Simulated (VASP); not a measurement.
# HgSe (Tiemannite): how cutoff and mesh change the relaxed cell

Aim: test the relaxed volume of HgSe (Tiemannite) against cutoff and mesh. The starting structure is a measured crystal structure from the Crystallography Open Database.

Method: Kohn-Sham DFT with plane waves and PAW; PBEsol, in VASP 6.6.1.

**1. Set-up**

The structure is cubic, space group F-43m (No. 216). Conventional cell: a = 6.084 Å, b = 6.084 Å, c = 6.084 Å, α = 90.00°, β = 90.00°, γ = 90.00°. Nearest to Hg lie 4 Se at 2.63 Å. Nearest to Se lie 4 Hg at 2.63 Å. Farther neighbours and most contacts between anions are not listed.

Coordinates:

```cif
data_structure
_symmetry_space_group_name_H-M 'P 1'
_symmetry_Int_Tables_number 1
_cell_length_a 4.3020
_cell_length_b 4.3020
_cell_length_c 4.3020
_cell_angle_alpha 60.000
_cell_angle_beta 60.000
_cell_angle_gamma 60.000
_cell_volume 56.30
loop_
_atom_site_label
_atom_site_type_symbol
_atom_site_fract_x
_atom_site_fract_y
_atom_site_fract_z
_atom_site_occupancy
Hg1 Hg 0.00000 0.00000 0.00000 1
Se2 Se 0.75000 0.75000 0.75000 1
```

**2. Reference relaxation**

This run starts from the cell of an earlier relaxation, which isn't shown; the restart sets up the plane waves anew.

Input file INCAR:

```
SYSTEM = HgSe
PREC = Accurate
ENCUT = 450
EDIFF = 1E-06
NELM = 100
ISMEAR = 1
SIGMA = 0.1
LREAL = .FALSE.
ALGO = Normal
GGA = PS
NBANDS = 15
LORBIT = 11
LWAVE = .FALSE.
LCHARG = .FALSE.
KPAR = 2
IBRION = 2
NSW = 50
ISIF = 3
EDIFFG = -0.01
```

Input file POSCAR:

```
HgSe
1.0
    0.0000000000      3.0732065001      3.0732065001
    3.0732065001      0.0000000000      3.0732065001
    3.0732065001      3.0732065001      0.0000000000
Hg Se
1 1
Direct
    0.0000000000      0.0000000000      0.0000000000
    0.7500000000      0.7500000000      0.7500000000
```

Input file KPOINTS:

```
Automatic mesh
0
Gamma
8 8 8
0 0 0
```

The projector-augmented-wave data sets are Hg and Se (PBE family, release 64).

Run with:

```sh
$ mpirun -np 2 vasp_std
```

Log:

```text
[banner, memory and clock lines left out]
running    2 mpi-ranks, on    1 nodes
 distrk:  each k-point on    1 cores,    2 groups
 distr:  one band on    1 cores,    1 groups

 POSCAR found type information on POSCAR HgSe
 POSCAR found :  2 types and       2 ions
|                                                                             |
|               ----> ADVICE to this user running VASP <----                  |
|                                                                             |
|     You enforced a specific xc type in the INCAR file but a different       |
|     [... a line on the potential file left out ...]
|     I HOPE YOU KNOW WHAT YOU ARE DOING!                                     |
|                                                                             |

 LDA part: xc-table for (Slater+PW92), standard interpolation
 POSCAR, INCAR and KPOINTS ok, starting setup
 FFT: planning ... GRIDC
 FFT: planning ... GRID_SOFT
 FFT: planning ... GRID
 WAVECAR not read
 entering main loop
       N       E                     dE             d eps       ncg     rms          rms(c)
DAV:   1     0.978376299599E+02    0.97838E+02   -0.79929E+03   902   0.952E+02
DAV:   2    -0.147922654441E+01   -0.99317E+02   -0.93445E+02  1003   0.235E+02
DAV:   3    -0.510567798126E+01   -0.36265E+01   -0.36156E+01  1045   0.459E+01
DAV:   4    -0.512045500785E+01   -0.14777E-01   -0.14776E-01  1073   0.299E+00
DAV:   5    -0.512053317419E+01   -0.78166E-04   -0.78166E-04  1073   0.196E-01    0.731E+00
DAV:   6    -0.482340683024E+01    0.29713E+00   -0.53256E-01  1157   0.108E+01    0.580E+00
DAV:   7    -0.481098247822E+01    0.12424E-01   -0.11589E-01   961   0.257E+00    0.266E+00
DAV:   8    -0.480860629007E+01    0.23762E-02   -0.14503E-02   968   0.154E+00    0.185E-01
DAV:   9    -0.480833885621E+01    0.26743E-03   -0.16358E-03  1129   0.601E-01    0.606E-02
DAV:  10    -0.480832931178E+01    0.95444E-05   -0.14146E-04   954   0.144E-01    0.298E-02
DAV:  11    -0.480833800607E+01   -0.86943E-05   -0.53380E-05  1024   0.880E-02    0.304E-02
DAV:  12    -0.480833497983E+01    0.30262E-05   -0.11768E-05   989   0.488E-02    0.745E-03
DAV:  13    -0.480833503363E+01   -0.53799E-07   -0.61142E-07   527   0.559E-03
   1 F= -.48083350E+01 E0= -.48083957E+01  d E =-.480834E+01
 curvature:   0.00 expect dE= 0.000E+00 dE for cont linesearch  0.000E+00
 trial: gam= 0.00000 g(F)=  0.211E-47 g(S)=  0.347E-05 ort = 0.000E+00 (trialstep = 0.100E+01)
 search vector abs. value=  0.347E-05
 reached required accuracy - stopping structural energy minimisation
```

Run time: 11 s. Hardware: 2 MPI ranks of Intel Xeon 6975P-C (Granite Rapids), shared host; peak memory 0.32 GiB.

The logs omit lines about the potential files and the build; timing stands in the text.

Parts of OUTCAR (step 2):

```text
ion  position               nearest neighbor table
   1  0.000  0.000  0.000-   2 2.66   2 2.66   2 2.66   2 2.66
   2  0.750  0.750  0.750-   1 2.66   1 2.66   1 2.66   1 2.66

  LATTYP: Found a face centered cubic cell.
 ALAT       =     6.1464130002

 Subroutine GETGRP returns: Found 24 space group operations
 (whereof 24 operations were pure point group operations)

The static configuration has the point symmetry T_d .

 Found     29 irreducible k-points:

   k-points           NKPTS =     29   k-points in BZ     NKDIM =     29   number of bands    NBANDS=     15

   dimension x,y,z NGX =    30 NGY =   30 NGZ =   30
   dimension x,y,z NGXF=    60 NGYF=   60 NGZF=   60

   ENCUT  =  450.0 eV  33.07 Ry    5.75 a.u.   7.52  7.52  7.52*2*pi/ulx,y,z

   NELECT =      18.0000    total number of electrons

 k-points in reciprocal lattice and weights: Automatic mesh
   0.00000000  0.00000000  0.00000000       0.002
   0.12500000  0.00000000  0.00000000       0.016
   0.25000000  0.00000000  0.00000000       0.016
   0.37500000  0.00000000  0.00000000       0.016
   0.50000000  0.00000000  0.00000000       0.008
   0.12500000  0.12500000  0.00000000       0.012
   0.25000000  0.12500000  0.00000000       0.047
   0.37500000  0.12500000  0.00000000       0.047
   0.50000000  0.12500000  0.00000000       0.047
[...]
-0.37500000  0.50000000  0.12500000       0.023
  -0.25000000  0.50000000  0.25000000       0.012

 average (electrostatic) potential at core
       1 -41.3840       2 -56.6826

 E-fermi :   1.3150

 k-point     1 :       0.0000    0.0000    0.0000
  band No.  band energies     occupation
    ...
      6      -4.9756      2.00000
      7       0.2413      2.00000
      8       1.3133      1.02888
      9       1.3133      1.02888
     10       1.3133      1.02888
     11       6.7691      0.00000
     12       6.7691      0.00000
     13       6.7691      0.00000
     14       9.5650      0.00000
     15      12.5292      0.00000

 k-point     2 :       0.1250    0.0000    0.0000
  band No.  band energies     occupation
    ...
      5      -4.9778      2.00000
      6      -4.9778      2.00000
      7      -0.5874      2.00000
      8       1.1621      2.05270
      9       1.1621      2.05270
     10       1.8664     -0.00000
     11       6.4043      0.00000
     12       6.9789      0.00000
     13       6.9789      0.00000
     14      10.5658      0.00000
    ...

 k-point     3 :       0.2500    0.0000    0.0000
  band No.  band energies     occupation
    ...
      5      -4.9729      2.00000
      6      -4.9729      2.00000
      7      -1.9147      2.00000
      8       0.8246      2.00000
      9       0.8246      2.00000
     10       2.3005     -0.00000
     11       6.5737      0.00000
     12       7.3517      0.00000
     13       7.3517      0.00000
     14      10.7043      0.00000
    ...

  Total       -0.0069258     -0.0069258     -0.0069258     -0.0000000      0.0000000      0.0000000
  in kB       -0.1911511     -0.1911511     -0.1911511     -0.0000000      0.0000000      0.0000000
  external PRESSURE =      -0.1911511 kB  Pullay stress =       0.0000000 kB

  energy-cutoff  :      450.00
  volume of cell :       58.05
      direct lattice vectors                 reciprocal lattice vectors
     0.000000000  3.073206500  3.073206500    -0.162696519  0.162696519  0.162696519
     3.073206500  0.000000000  3.073206500     0.162696519 -0.162696519  0.162696519
     3.073206500  3.073206500  0.000000000     0.162696519  0.162696519 -0.162696519

 POSITION                                       TOTAL-FORCE (eV/Angst)
 -----------------------------------------------------------------------------------
      0.00000      0.00000      0.00000         0.000000     -0.000000      0.000000
      4.60981      4.60981      4.60981        -0.000000      0.000000     -0.000000
 -----------------------------------------------------------------------------------
    total drift:                               -0.000000     -0.000000     -0.000000

  FREE ENERGIE OF THE ION-ELECTRON SYSTEM (eV)
  ---------------------------------------------------
  free  energy   TOTEN  =        -4.8083350336 eV

  energy  without entropy=       -4.8085171039  energy(sigma->0) =       -4.80839572

 reached required accuracy - stopping structural energy minimisation

 total charge
# of ion       s       p       d       tot
------------------------------------------
    1        0.710   0.393   9.380  10.483
    2        1.466   2.280   0.033   3.779
--------------------------------------------------
tot          2.176   2.673   9.413  14.262

[... 3 further parts left out ...]
```

The run shows no gap at this level; if that holds and bands cross the Fermi level widely, this k-mesh is coarse for it. The PAW data sets were made with PBE, which is usual practice but a small mismatch for other functionals. The run keeps the 24 symmetry operations of its start, so it cannot find a distortion of lower symmetry.

The reference relaxation ends at 29.025 Å³ an atom. Pressures at 0.985 and 1.015 times this volume, from two more relaxations that aren't shown, give a bulk modulus of 51.4 GPa.

**3. Relaxation with a cutoff of 230 eV**

Against step 2 the input has ENCUT = 230.

INCAR: that of step 2 with these lines changed.

```diff
@@ -2,3 +2,3 @@
 PREC = Accurate
-ENCUT = 450
+ENCUT = 230
 EDIFF = 1E-06
```

Input file POSCAR:

```
HgSe
1.0
    0.0000000000      3.0420000000      3.0420000000
    3.0420000000      0.0000000000      3.0420000000
    3.0420000000      3.0420000000      0.0000000000
Hg Se
1 1
Direct
    0.0000000000      0.0000000000      0.0000000000
    0.7500000000      0.7500000000      0.7500000000
```

KPOINTS is that of step 2.

Run with:

```sh
$ mpirun -np 2 vasp_std
```

Log:

```text
[banner, memory and clock lines left out]
running    2 mpi-ranks, on    1 nodes
[...]
[... a notice as in an earlier step ...]

 LDA part: xc-table for (Slater+PW92), standard interpolation
 POSCAR, INCAR and KPOINTS ok, starting setup
[...]
entering main loop
       N       E                     dE             d eps       ncg     rms          rms(c)
DAV:   1     0.552602083707E+02    0.55260E+02   -0.55932E+03   958   0.549E+02
DAV:   2    -0.369671341148E+01   -0.58957E+02   -0.56830E+02  1059   0.172E+02
DAV:   3    -0.510002433685E+01   -0.14033E+01   -0.14010E+01  1010   0.262E+01
DAV:   4    -0.510457481834E+01   -0.45505E-02   -0.45503E-02  1115   0.151E+00
[...]
DAV:  11    -0.478631851502E+01   -0.83820E-05   -0.49035E-05   982   0.818E-02    0.266E-02
DAV:  12    -0.478631496398E+01    0.35510E-05   -0.11439E-05  1031   0.449E-02    0.678E-03
DAV:  13    -0.478631494758E+01    0.16405E-07   -0.64368E-07   554   0.505E-03
   1 F= -.47863149E+01 E0= -.47863496E+01  d E =-.478631E+01
[...]
DAV:   3    -0.478641166248E+01    0.45633E-03   -0.11157E-03  1003   0.323E-01    0.174E-01
DAV:   4    -0.478636369584E+01    0.47967E-04   -0.96732E-05   919   0.762E-02    0.161E-02
DAV:   5    -0.478635940186E+01    0.42940E-05   -0.32421E-05  1045   0.798E-02    0.134E-02
DAV:   6    -0.478635846160E+01    0.94027E-06   -0.55606E-06   905   0.305E-02
   2 F= -.47863585E+01 E0= -.47863981E+01  d E =-.435140E-04
 trial-energy change:   -0.000044  1 .order   -0.000031   -0.000398    0.000336
 step:   0.5673(harm=  0.5424)  dis= 0.00000  next Energy=    -4.786430 (dE=-0.115E-03)
[...]
N       E                     dE             d eps       ncg     rms          rms(c)
DAV:   1    -0.478728338483E+01   -0.92398E-03   -0.15936E-02   891   0.137E+00    0.192E-01
DAV:   2    -0.478652388159E+01    0.75950E-03   -0.14896E-03   891   0.517E-01    0.788E-02
DAV:   3    -0.478644003933E+01    0.83842E-04   -0.21180E-04   982   0.140E-01    0.742E-02
DAV:   4    -0.478643439882E+01    0.56405E-05   -0.18390E-05   919   0.339E-02    0.641E-03
DAV:   5    -0.478643410934E+01    0.28948E-06   -0.58385E-06   905   0.340E-02
   3 F= -.47864341E+01 E0= -.47864716E+01  d E =-.119162E-03
[...]
reached required accuracy - stopping structural energy minimisation
```

It took 8.2 s on 2 MPI ranks; peak memory 0.25 GiB.

Parts of OUTCAR (step 3):

```text
  Total        0.0121396      0.0121396      0.0121396      0.0000000      0.0000000     -0.0000000
  in kB        0.3444177      0.3444177      0.3444177      0.0000000      0.0000000     -0.0000000
  external PRESSURE =       0.3444177 kB  Pullay stress =       0.0000000 kB

 POSITION                                       TOTAL-FORCE (eV/Angst)
 -----------------------------------------------------------------------------------
      0.00000      0.00000      0.00000        -0.000000     -0.000000     -0.000000
      4.56763      4.56763      4.56763         0.000000      0.000000      0.000000
 -----------------------------------------------------------------------------------
    total drift:                               -0.000000     -0.000000      0.000000

  FREE ENERGIE OF THE ION-ELECTRON SYSTEM (eV)
  ---------------------------------------------------
  free  energy   TOTEN  =        -4.7864341093 eV

  energy  without entropy=       -4.7865464956  energy(sigma->0) =       -4.78647157

[... 2 parts as in an earlier step ...]

[... 2 further parts left out ...]
[key lines of the parts left out:]
E-fermi :   1.5852
```

With a cutoff of 230 eV the cell ends at 28.236 Å³ an atom, -2.72 % from the reference; the bulk modulus is 56.8 GPa against 51.4 GPa.

**4. Relaxation with a 4×4×4 mesh**

Against step 2 the input has a 4×4×4 mesh. This run starts from the cell of an earlier relaxation, which isn't shown; the restart sets up the plane waves anew.

INCAR: that of step 3 with these lines changed.

```diff
@@ -2,3 +2,3 @@
 PREC = Accurate
-ENCUT = 230
+ENCUT = 450
 EDIFF = 1E-06
```

Input file POSCAR:

```
HgSe
1.0
    0.0000000000      3.0805966303      3.0805966303
    3.0805966303      0.0000000000      3.0805966303
    3.0805966303      3.0805966303      0.0000000000
Hg Se
1 1
Direct
    0.0000000000      0.0000000000      0.0000000000
    0.7500000000      0.7500000000      0.7500000000
```

Input file KPOINTS:

```
Automatic mesh
0
Gamma
4 4 4
0 0 0
```

Run with:

```sh
$ mpirun -np 2 vasp_std
```

Log:

```text
[... set-up lines as in an earlier step ...]
 entering main loop
       N       E                     dE             d eps       ncg     rms          rms(c)
DAV:   1     0.107029863569E+03    0.10703E+03   -0.80410E+03   240   0.961E+02
DAV:   2    -0.819372811649E+00   -0.10785E+03   -0.10102E+03   289   0.239E+02
DAV:   3    -0.504954315354E+01   -0.42302E+01   -0.42222E+01   268   0.494E+01
DAV:   4    -0.506779419875E+01   -0.18251E-01   -0.18250E-01   324   0.325E+00
[...]
DAV:  11    -0.474293048037E+01   -0.10612E-04   -0.59417E-05   254   0.914E-02    0.311E-02
DAV:  12    -0.474292716991E+01    0.33105E-05   -0.12606E-05   282   0.499E-02    0.807E-03
DAV:  13    -0.474292721285E+01   -0.42941E-07   -0.64610E-07   135   0.559E-03
   1 F= -.47429272E+01 E0= -.47425383E+01  d E =-.474293E+01
[...]
reached required accuracy - stopping structural energy minimisation
```

The job ended after 7.2 s (2 MPI ranks; peak memory 0.3 GiB; 9.8 s of CPU time).

Parts of OUTCAR (step 4):

```text
  Total       -0.0072749     -0.0072749     -0.0072749      0.0000000     -0.0000000      0.0000000
  in kB       -0.1993442     -0.1993442     -0.1993442      0.0000000     -0.0000000      0.0000000
  external PRESSURE =      -0.1993442 kB  Pullay stress =       0.0000000 kB

 POSITION                                       TOTAL-FORCE (eV/Angst)
 -----------------------------------------------------------------------------------
      0.00000      0.00000      0.00000         0.000000      0.000000      0.000000
      4.62089      4.62089      4.62089        -0.000000     -0.000000     -0.000000
 -----------------------------------------------------------------------------------
    total drift:                               -0.000000     -0.000000     -0.000000

  FREE ENERGIE OF THE ION-ELECTRON SYSTEM (eV)
  ---------------------------------------------------
  free  energy   TOTEN  =        -4.7429272129 eV

  energy  without entropy=       -4.7417604660  energy(sigma->0) =       -4.74253830

[... 1 part as in an earlier step ...]

[... 3 further parts left out ...]
[key lines of the parts left out:]
E-fermi :   1.2932
```

With a 4×4×4 mesh the cell ends at 29.235 Å³ an atom, +0.72 % from the reference; the bulk modulus is 50.2 GPa against 51.4 GPa.

(Continued in part 2 of 2.)

[Lines on the potential files, build, host, timing and source positions are cut from VASP's logs without a mark.]

[Logs are printed without paths, hosts, clocks, repeated set-up lines and the standing remarks that a program may print on its own settings, such as how far it seeks lower states.]

[Hosts, paths, dates, database ids (printed as entryN), source tags and the programs' standing remarks are cut or masked in the printed files.]
